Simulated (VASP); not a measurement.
# InSi11HN16 (a cell with a defect) in VASP: notebook

The runs below take InSi11HN16 (a cell with a defect) through single point, with LDA, PBE.

Everything below comes from runs of VASP 6.6.1. Logs are shortened: lines on timing, memory, paths and dates and some standing lists are left out, and cuts for length are marked.

## Step 1: The cell of the first run

The cell holds a defect, 29 atoms: a = 7.663 Å, b = 7.663 Å, c = 5.852 Å, α = 90.00°, β = 90.00°, γ = 120.00°.

## Step 2: Single point, LDA, collinear spin

INCAR reads:

```
SYSTEM = InSi11HN16
  PREC = Accurate
  ENCUT = 520
  EDIFF = 1E-6
  ISMEAR = -1
  SIGMA = 0.01
  LREAL = .False.
  LASPH = .True.
  NELM = 200
  ALGO = Normal
  ISIF = 2
  LWAVE = .False.
  LCHARG = .False.
  ISPIN = 2
  MAGMOM = 0 0 0.01 0 0 0 0 0.01 0 0 0 0.01 0 0.09 0 0.02 0 0 0 0.02 0.01 0.07 0.03 0 0 0.12 0 0 0.39
  LORBIT = 11
  NUPDOWN = 1.0
  NBANDS = 93
  NELECT = 139.0
  GGA_COMPAT = .False.
```

KPOINTS reads:

```
Automatic mesh
0
Gamma
  1 1 1
  0.25 0.25 0.25
```

POSCAR reads:

```
InSi11HN16
1.0
    7.6633883346      0.0000000000      0.0000000000
   -3.8316941673      6.6366889768      0.0000000000
    0.0000000000      0.0000000000      5.8522779955
Si N In H
11 16 1 1
Direct
    0.2251396696      0.8164245409      0.3741071681
    0.3888710527      0.2191542717      0.1272523526
    0.8111969275      0.5891450632      0.1267086284
    0.1616968158      0.3981206769      0.3651505299
    0.5818846883      0.7570361043      0.3760483665
    0.7490516103      0.1658763014      0.1263174657
    0.2252887132      0.8166589892      0.8769443873
    0.8441910496      0.6029682876      0.6274680728
    0.1621404959      0.3986359493      0.8846619219
    0.5817693836      0.7565226187      0.8742143218
    0.7727779632      0.1651586531      0.6272521802
    0.3229088373      0.6554233124      0.3679433943
    0.6504845587      0.3270766696      0.1312937960
    0.9625178984      0.6871236314      0.3622096391
    0.3081464295      0.9630322434      0.1258093322
    0.6536777244      0.6899664500      0.1253937141
    0.2988504654      0.2870474788      0.3450027068
    0.0065774182      0.3371396331      0.1242386243
    0.6943247802      0.0202508702      0.3763815877
    0.3232260798      0.6559515472      0.8783978793
    0.7145042250      0.3483339889      0.6349050287
    0.9630184302      0.6891588516      0.8915663571
    0.2901133793      0.9381411055      0.6256296313
    0.6600508084      0.6860163596      0.6250464857
    0.3020583058      0.2909494657      0.9094711434
    0.0341565095      0.3096912847      0.6250056730
    0.6937129705      0.0193650017      0.8762649060
    0.4163244174      0.2448977385      0.6267077507
    1.0597943460      0.5596716372      0.6258001256
```

Potentials or basis: VASP PAW LDA potentials, release 64 (Si, N, In_d, H).

The run is started by

```console
> cat potpaw_LDA.64/Si/POTCAR potpaw_LDA.64/N/POTCAR potpaw_LDA.64/In_d/POTCAR potpaw_LDA.64/H/POTCAR > POTCAR
> mpirun -np 1 vasp_std > vasp.out
```

OUTCAR:

```text
SYSTEM = InSi11HN16
   PREC = Accurate
   ENCUT = 520
   EDIFF = 1E-6
   ISMEAR = -1
   LREAL = .False.
   LASPH = .True.
   NELM = 200
   ISIF = 2
   ISPIN = 2
   LORBIT = 11
   NUPDOWN = 1.0
   NELECT = 139.0

 ion  position               nearest neighbor table
   1  0.225  0.816  0.374-  23 1.68  12 1.73  14 1.74  15 1.75   7 2.91   8 2.94   7 2.94   5 2.99
                             4 2.99   2 3.05   3 3.11  28 3.21
   2  0.389  0.219  0.127-  17 1.65  25 1.65  15 1.74  13 1.75  28 2.93  28 2.94   6 2.99   4 3.04
                             1 3.05   9 3.05   3 3.06   7 3.06
   3  0.811  0.589  0.127-  14 1.71  22 1.72  16 1.73  13 1.75   8 2.93   8 2.94   5 3.02  10 3.03
                             6 3.03   2 3.06   1 3.11   7 3.12
   4  0.162  0.398  0.365-  17 1.65  12 1.73  18 1.75  26 1.75   9 2.81   1 2.99   5 3.01  11 3.02
                             2 3.04   9 3.04   6 3.08  28 3.13
   5  0.582  0.757  0.376-  16 1.73  12 1.73  19 1.75  24 1.76  10 2.92  10 2.94   1 2.99   4 3.01
                             3 3.02  11 3.08   6 3.10
   6  0.749  0.166  0.126-  18 1.74  13 1.74  19 1.76  27 1.76  11 2.93  11 2.94   2 2.99   3 3.03
                             4 3.08   9 3.09   5 3.10  10 3.10
   7  0.225  0.817  0.877-  23 1.68  20 1.73  22 1.74  15 1.75   1 2.91   8 2.93   1 2.94  10 2.99
                             9 2.99   2 3.06   3 3.12  28 3.20
   8  0.844  0.603  0.627-  21 1.69  22 1.75  14 1.75  24 1.82  29 1.84   7 2.93   3 2.93   1 2.94
                             3 2.94  28 3.05  11 3.12  10 3.14
   9  0.162  0.399  0.885-  25 1.65  20 1.73  18 1.75  26 1.75   4 2.81   7 2.99  11 3.01  10 3.01
[... 8 lines left out ...]
  15  0.308  0.963  0.126-   2 1.74   1 1.75   7 1.75
  16  0.654  0.690  0.125-   3 1.73   5 1.73  10 1.73
  17  0.299  0.287  0.345-   2 1.65   4 1.65  28 1.98
[... 8 lines left out ...]
  26  0.034  0.310  0.625-  11 1.74   4 1.75   9 1.75
  27  0.694  0.019  0.876-  11 1.75  10 1.75   6 1.76
  28  0.416  0.245  0.627-  17 1.98  25 1.98  21 2.01  23 2.05   2 2.93   2 2.94   8 3.05  11 3.08
                             9 3.12   4 3.13   7 3.20   1 3.21
  29  0.060  0.560  0.626-   8 1.84

  LATTYP: Found a hexagonal cell.
 ALAT       =     7.6633883346
 C/A-ratio  =     0.7636671587

  Lattice vectors:

 A1 = (   7.6633883346,   0.0000000000,   0.0000000000)
 A2 = (  -3.8316941673,   6.6366889768,   0.0000000000)
 A3 = (   0.0000000000,   0.0000000000,   5.8522779955)

Analysis of symmetry for initial positions (statically):
=====================================================================
 Subroutine PRICEL returns:
 Original cell was already a primitive cell.

 Routine SETGRP: Setting up the symmetry group for a
 hexagonal supercell.

 Subroutine GETGRP returns: Found  1 space group operations
 (whereof  1 operations were pure point group operations)
 out of a pool of 24 trial point group operations.

The static configuration has the point symmetry C_1 .

Analysis of symmetry for dynamics (positions and initial velocities):
[... 209 lines left out ...]

 val. band max:        7.6766773099   @ k =   0.2500   0.2500   0.2500
 cond. band min:       8.4816954460   @ k =  -0.2500   0.5000   0.2500
 fundamental gap:      0.8050181360
 Fermi energy:         7.9248089663

 spin component 1

 k-point     1 :       0.2500    0.2500    0.2500
  band No.  band energies     occupation
      1     -10.8373      1.00000
      2     -10.4408      1.00000
      3     -10.1295      1.00000
      4      -9.5623      1.00000
      5      -9.2829      1.00000
      6      -9.1293      1.00000
[... 493 lines left out ...]
     80      12.7877      0.00000
     81      12.8749      0.00000
 Fermi energy:         6.6866220644

 spin component 2

 k-point     1 :       0.2500    0.2500    0.2500
  band No.  band energies     occupation
      1     -10.7860      1.00000
      2     -10.4074      1.00000
      3     -10.0872      1.00000
      4      -9.5093      1.00000
      5      -9.2547      1.00000
      6      -9.0857      1.00000
[... 493 lines left out ...]
     80      12.8161      0.00000
     81      12.9142      0.00000
 [bands above 81 left out]

------------------------ aborting loop because EDIFF is reached ----------------------------------------

  FORCE on cell =-STRESS in cart. coord.  units (eV):
  Direction    XX          YY          ZZ          XY          YZ          ZX
  --------------------------------------------------------------------------------------
  -------------------------------------------------------------------------------------
  Total       22.1852915     12.8413077     19.3884640     -2.2368129     -0.0710991     -0.0179902
  in kB      119.4203874     69.1230015    104.3654479    -12.0404577     -0.3827170     -0.0968385
  external PRESSURE =      97.6362789 kB  Pullay stress =       0.0000000 kB

 VOLUME and BASIS-vectors are now :
 -----------------------------------------------------------------------------
  energy-cutoff  :      520.00
  volume of cell :      297.64
      direct lattice vectors                 reciprocal lattice vectors
     7.663388335  0.000000000  0.000000000     0.130490581  0.075338772  0.000000000
    -3.831694167  6.636688977  0.000000000     0.000000000  0.150677545  0.000000000
     0.000000000  0.000000000  5.852277995     0.000000000  0.000000000  0.170873633

 POSITION                                       TOTAL-FORCE (eV/Angst)
 -----------------------------------------------------------------------------------
     -1.40296      5.41836      2.18938        -0.060339     -0.051764      0.026727
      2.14034      1.45446      0.74472        -0.067838      0.104339     -0.046035
      3.95909      3.90997      0.74153        -0.027371     -0.026302      0.014646
     -0.28633      2.64220      2.13696         0.066134     -0.000188     -0.000518
      1.55848      5.02421      2.20074         0.005705     -0.081749      0.009417
      5.10469      1.10087      0.73924         0.067409      0.145141     -0.018963
[... 21 lines left out ...]
      2.25208      1.62531      3.66767        -0.022861     -0.082787      0.012942
     -1.68626      3.71437      3.66236        -0.033643      0.000050      0.018413
 -----------------------------------------------------------------------------------
    total drift:                                0.000070     -0.000454      0.000269

  FREE ENERGIE OF THE ION-ELECTRON SYSTEM (eV)
  ---------------------------------------------------
  free  energy   TOTEN  =      -238.4657646572 eV

  energy  without entropy=     -238.4657646572  energy(sigma->0) =     -238.46576466

 total charge

# of ion       s       p       d       tot
------------------------------------------
    1        0.689   1.008   0.000   1.697
    2        0.699   1.069   0.000   1.768
    3        0.688   1.009   0.000   1.697
    4        0.691   1.023   0.000   1.714
    5        0.682   0.981   0.000   1.663
    6        0.680   0.970   0.000   1.651
[... 21 lines left out ...]
   28        0.804   1.066  10.103  11.973
   29        0.479   0.017   0.000   0.496
--------------------------------------------------
tot         28.298  55.285  10.103  93.687

 magnetization (x)

# of ion       s       p       d       tot
------------------------------------------
    1        0.002  -0.001   0.000   0.001
    2        0.000   0.000   0.000   0.000
    3        0.002   0.006   0.000   0.008
    4        0.000   0.000   0.000   0.000
    5        0.000   0.000   0.000   0.001
    6        0.000   0.000   0.000   0.000
[... 21 lines left out ...]
   28        0.000   0.003   0.002   0.005
   29        0.226   0.003   0.000   0.229
--------------------------------------------------
tot          0.251   0.341   0.002   0.593
```

Run time: 11 min. Hardware: 1 thread of Intel Xeon (Emerald Rapids), shared host; peak memory 0.51 GiB.

What came out:

```
Free energy                                           : -238.4658 eV
Largest force                                         : 0.229 eV/Å
Net moment                                            : 1.00 μB per cell
Site moments                                          : Si +0.00, +0.01 (each value once); N +0.01, +0.00, +0.08, -0.00, +0.02, +0.11 (each value once); In +0.01; H +0.23 μB
Valence electrons inside the program's atomic spheres : Si 1.70, 1.77, 1.71, 1.66, 1.65, 1.72, 1.67 (each value once); N 3.93, 3.90, 3.91, 3.92, 3.96, 3.88, 3.86, 3.95, 3.89 (each value once); In 11.97; H 0.50
```

Forces on the atoms (eV/Å):
```
Si  -0.060 -0.052  0.027
Si  -0.068  0.104 -0.046
Si  -0.027 -0.026  0.015
Si   0.066  0.000 -0.001
Si   0.006 -0.082  0.009
Si   0.067  0.145 -0.019
Si  -0.053 -0.039  0.029
Si   0.013 -0.065 -0.050
Si   0.080  0.038 -0.034
Si   0.005 -0.088  0.027
Si   0.043  0.077 -0.036
N   -0.024 -0.001  0.074
N    0.095  0.003 -0.083
N    0.069 -0.009  0.064
N   -0.010 -0.141 -0.020
N   -0.014 -0.009  0.022
N    0.135  0.091  0.054
N   -0.069 -0.123  0.101
N   -0.060  0.088  0.037
N   -0.050 -0.055  0.080
N   -0.129  0.003 -0.153
N    0.089 -0.030 -0.059
N    0.052  0.002 -0.038
N   -0.075  0.042  0.035
N    0.196  0.010 -0.117
N   -0.184  0.081  0.032
N   -0.038  0.116  0.018
In  -0.023 -0.083  0.013
H   -0.034  0.000  0.018
```

Caveat: the k points lie up to 0.54 Å⁻¹ apart; the cell carries a net charge on a neutralising background, which shifts energy and pressure; the cell is charged against a uniform background, so pressure and absolute levels hang on convention; spin-orbit coupling is left out, which moves the levels of the heavy elements; the total moment is fixed, so each spin has its own Fermi level and the state may be an excited one.

## Step 3: Single point, PBE

INCAR reads:

```
PREC = Accurate ; ENCUT = 520
EDIFF = 1E-6 ; ISMEAR = -1
SIGMA = 0.01 ; LREAL = F
LASPH = T ; NELM = 120
ALGO = Normal ; ISIF = 2
LWAVE = F ; LCHARG = T
GGA = PE ; LELF = T
LVHAR = T ; NBANDS = 89
GGA_COMPAT = F
```

KPOINTS reads:

```
Automatic mesh
0
Gamma
  1 1 1
```

POSCAR reads:

```
InSi11HN16
1.0
    7.6633883346      0.0000000000      0.0000000000
   -3.8316941673      6.6366889768      0.0000000000
    0.0000000000      0.0000000000      5.8522779955
Si N In H
11 16 1 1
Direct
    0.2292743166      0.8196943655      0.3724115923
    0.3822077621      0.2170219867      0.1268206284
    0.8173069016      0.5875050859      0.1259804926
    0.1666749223      0.4059471509      0.3545492416
    0.5872449938      0.7631965650      0.3716766742
    0.7485934537      0.1709722161      0.1251755063
    0.2295012091      0.8201305222      0.8763277188
    0.8313571228      0.6073721190      0.6265362456
    0.1671630539      0.4067660673      0.8931935263
    0.5866051347      0.7623667595      0.8762792618
    0.7578584894      0.1635059728      0.6260703563
    0.3286924193      0.6597089570      0.3652692689
    0.6449854738      0.3276881600      0.1305677437
    0.9664646286      0.6738555690      0.3712113861
    0.3072304937      0.9630259763      0.1247309128
    0.6640733394      0.6957880021      0.1242223446
    0.2795465459      0.2720574946      0.3459979906
    0.0052563400      0.3473319948      0.1231137768
    0.6993863482      0.0258525970      0.3746290178
    0.3284672443      0.6601851667      0.8786156706
    0.7078570431      0.3516893322      0.6330730518
    0.9670178136      0.6769972248      0.8813059366
    0.2980863062      0.9391066968      0.6243692006
    0.6598941717      0.6930019350      0.6238462174
    0.2856176670      0.2786310793      0.9072828210
    0.0331232481      0.3442102787      0.6238969540
    0.6984671702      0.0248798258      0.8757529305
    0.4091613205      0.2439239309      0.6256399585
    1.0126226785      0.4672747379      0.6243844036
```

Potentials or basis: VASP PAW PBE potentials, release 64 (Si, N, In_d, H).

The run is started by

```console
> cat potpaw_PBE.64/Si/POTCAR potpaw_PBE.64/N/POTCAR potpaw_PBE.64/In_d/POTCAR potpaw_PBE.64/H/POTCAR > POTCAR
> mpirun -np 1 vasp_gam > vasp.out
```

OUTCAR:

```text
PREC = Accurate
   ENCUT = 520
   EDIFF = 1E-6
   ISMEAR = -1
   LREAL = F
   LASPH = T
   NELM = 120
   ISIF = 2
   GGA = PE

 ion  position               nearest neighbor table
   1  0.229  0.820  0.372-  23 1.68  15 1.73  12 1.74  14 1.75   7 2.90   7 2.95   4 2.96   5 2.98
                             2 3.02   8 3.03   3 3.10  28 3.19
   2  0.382  0.217  0.127-  25 1.66  17 1.67  15 1.73  13 1.75  28 2.93  28 2.94   4 3.00   6 3.00
                             9 3.02   1 3.02   7 3.03   3 3.12
   3  0.817  0.588  0.126-  16 1.74  14 1.75  22 1.75  13 1.75   8 2.93   8 2.93   6 2.96   5 3.06
                            10 3.07   1 3.10   7 3.11   2 3.12
   4  0.167  0.406  0.355-  17 1.64  12 1.71  18 1.74  26 1.81   9 2.70   1 2.96   2 3.00   5 3.01
                             6 3.09  28 3.13
   5  0.587  0.763  0.372-  12 1.73  16 1.74  19 1.75  24 1.75  10 2.90  10 2.95   1 2.98   4 3.01
                            11 3.05   3 3.06   8 3.06   6 3.08
   6  0.749  0.171  0.125-  13 1.74  18 1.74  19 1.76  27 1.76  11 2.92  11 2.93   3 2.96   2 3.00
                             5 3.08   4 3.09  10 3.10   9 3.10
   7  0.230  0.820  0.876-  23 1.67  20 1.73  15 1.74  22 1.74   1 2.90   1 2.95   9 2.96  10 2.98
[... 253 lines left out ...]
      2     -10.5114      2.00000
      3      -9.7126      2.00000
      4      -9.6236      2.00000
      5      -9.1984      2.00000
      6      -9.0261      2.00000
[... 73 lines left out ...]
     80      13.0081      0.00000
     81      13.5156      0.00000
 [bands above 81 left out]

------------------------ aborting loop because EDIFF is reached ----------------------------------------

  FORCE on cell =-STRESS in cart. coord.  units (eV):
  Direction    XX          YY          ZZ          XY          YZ          ZX
  --------------------------------------------------------------------------------------
  -------------------------------------------------------------------------------------
  Total       17.7360547     12.3567914     40.6938911     -4.8500943     -0.1451424      0.0390195
  in kB       95.4707546     66.5149165    219.0496451    -26.1073934     -0.7812814      0.2100368
  external PRESSURE =     127.0117721 kB  Pullay stress =       0.0000000 kB

 VOLUME and BASIS-vectors are now :
 -----------------------------------------------------------------------------
  energy-cutoff  :      520.00
  volume of cell :      297.64
      direct lattice vectors                 reciprocal lattice vectors
     7.663388335  0.000000000  0.000000000     0.130490581  0.075338772  0.000000000
    -3.831694167  6.636688977  0.000000000     0.000000000  0.150677545  0.000000000
     0.000000000  0.000000000  5.852277995     0.000000000  0.000000000  0.170873633

 POSITION                                       TOTAL-FORCE (eV/Angst)
 -----------------------------------------------------------------------------------
     -1.38380      5.44006      2.17946        -0.020205      0.271555      0.183452
      2.09744      1.44031      0.74219        -0.247150      0.043221     -0.047786
      4.01220      3.89909      0.73727         0.108587      0.266797      0.018808
     -0.27817      2.69414      2.07492        -0.186445     -0.234601     -0.014742
      1.57595      5.06510      2.17516         0.244368     -0.120582     -0.071285
      5.08165      1.13469      0.73256         0.278041     -0.256687     -0.005663
[... 21 lines left out ...]
      2.20092      1.61885      3.66142         0.188677     -0.003986      0.030298
     -1.69372      3.10116      3.65407         0.007319      0.121438     -0.009419
 -----------------------------------------------------------------------------------
    total drift:                                0.000076      0.000061      0.000148

  FREE ENERGIE OF THE ION-ELECTRON SYSTEM (eV)
  ---------------------------------------------------
  free  energy   TOTEN  =      -219.3591144772 eV

  energy  without entropy=     -219.3591144772  energy(sigma->0) =     -219.35911448
```

OSZICAR:

```text
N       E                     dE             d eps       ncg     rms          rms(c)
DAV:   1     0.173687606059E+04    0.17369E+04   -0.71468E+04   178   0.166E+03
DAV:   2     0.589477724693E+01   -0.17310E+04   -0.16384E+04   234   0.447E+02
DAV:   3    -0.241230921748E+03   -0.24713E+03   -0.24087E+03   203   0.178E+02
DAV:   4    -0.256053615832E+03   -0.14823E+02   -0.14683E+02   228   0.483E+01
DAV:   5    -0.256549653533E+03   -0.49604E+00   -0.49402E+00   228   0.882E+00    0.438E+01
DAV:   6    -0.219417935090E+03    0.37132E+02   -0.13245E+02   276   0.505E+01    0.205E+01
DAV:   7    -0.219511273596E+03   -0.93339E-01   -0.13244E+01   236   0.120E+01    0.947E+00
DAV:   8    -0.219361110956E+03    0.15016E+00   -0.98557E-01   268   0.454E+00    0.443E+00
DAV:   9    -0.219351508679E+03    0.96023E-02   -0.22608E-01   244   0.225E+00    0.912E-01
DAV:  10    -0.219355547705E+03   -0.40390E-02   -0.31314E-02   220   0.706E-01    0.876E-01
DAV:  11    -0.219358608213E+03   -0.30605E-02   -0.63658E-03   220   0.391E-01    0.223E-01
DAV:  12    -0.219358864805E+03   -0.25659E-03   -0.13205E-03   236   0.157E-01    0.965E-02
DAV:  13    -0.219359104072E+03   -0.23927E-03   -0.54102E-04   196   0.897E-02    0.361E-02
DAV:  14    -0.219359103963E+03    0.10967E-06   -0.33867E-05   236   0.335E-02    0.218E-02
DAV:  15    -0.219359114457E+03   -0.10494E-04   -0.37028E-05   196   0.214E-02    0.109E-02
DAV:  16    -0.219359114477E+03   -0.20573E-07   -0.45075E-06   204   0.115E-02
   1 F= -.21935911E+03 E0= -.21935911E+03  d E =-.232899E-12
```

Run time: 66 s. Hardware: 1 thread of Intel Xeon 8481C, shared host; peak memory 0.42 GiB.

What came out:

```
Free energy   : -219.3591 eV
Pressure      : 12.7 GPa
Largest force : 1.075 eV/Å
```

Forces in eV/Å, atoms in the order of the input:
```
Si  -0.020  0.272  0.183
Si  -0.247  0.043 -0.048
Si   0.109  0.267  0.019
Si  -0.186 -0.235 -0.015
Si   0.244 -0.121 -0.071
Si   0.278 -0.257 -0.006
Si  -0.028  0.321 -0.104
Si   0.340  0.240 -0.020
Si  -0.133 -0.226 -0.007
Si   0.256 -0.097  0.105
Si   0.222 -0.201 -0.056
N   -0.041 -0.008  0.064
N   -0.299 -0.181 -0.087
N   -0.397 -0.078  0.398
N    0.132 -0.576 -0.032
N   -0.361  0.324  0.036
N   -0.129 -0.038  0.234
N    0.349  0.214  0.082
N    0.023  0.446  0.217
N   -0.043 -0.002  0.093
N    0.480  0.110 -0.134
N   -0.419 -0.117 -0.453
N   -0.113 -1.069 -0.027
N   -0.427  0.265  0.035
N   -0.082  0.005 -0.338
N    0.253  0.152  0.044
N    0.042  0.429 -0.134
In   0.189 -0.004  0.030
H    0.007  0.121 -0.009
```

Levels at points of the mesh, in eV from the Fermi level:
```
           k point  band 67  band 68  band 69  band 70  band 71  band 72
(0.00, 0.00, 0.00)    -0.63    -0.59    -0.29     3.63     4.01     4.19
```

Caveat: the k points lie up to 1.07 Å⁻¹ apart, too coarse for converged energies, forces and pressures; spin-orbit coupling is left out, which moves the levels of the heavy elements.
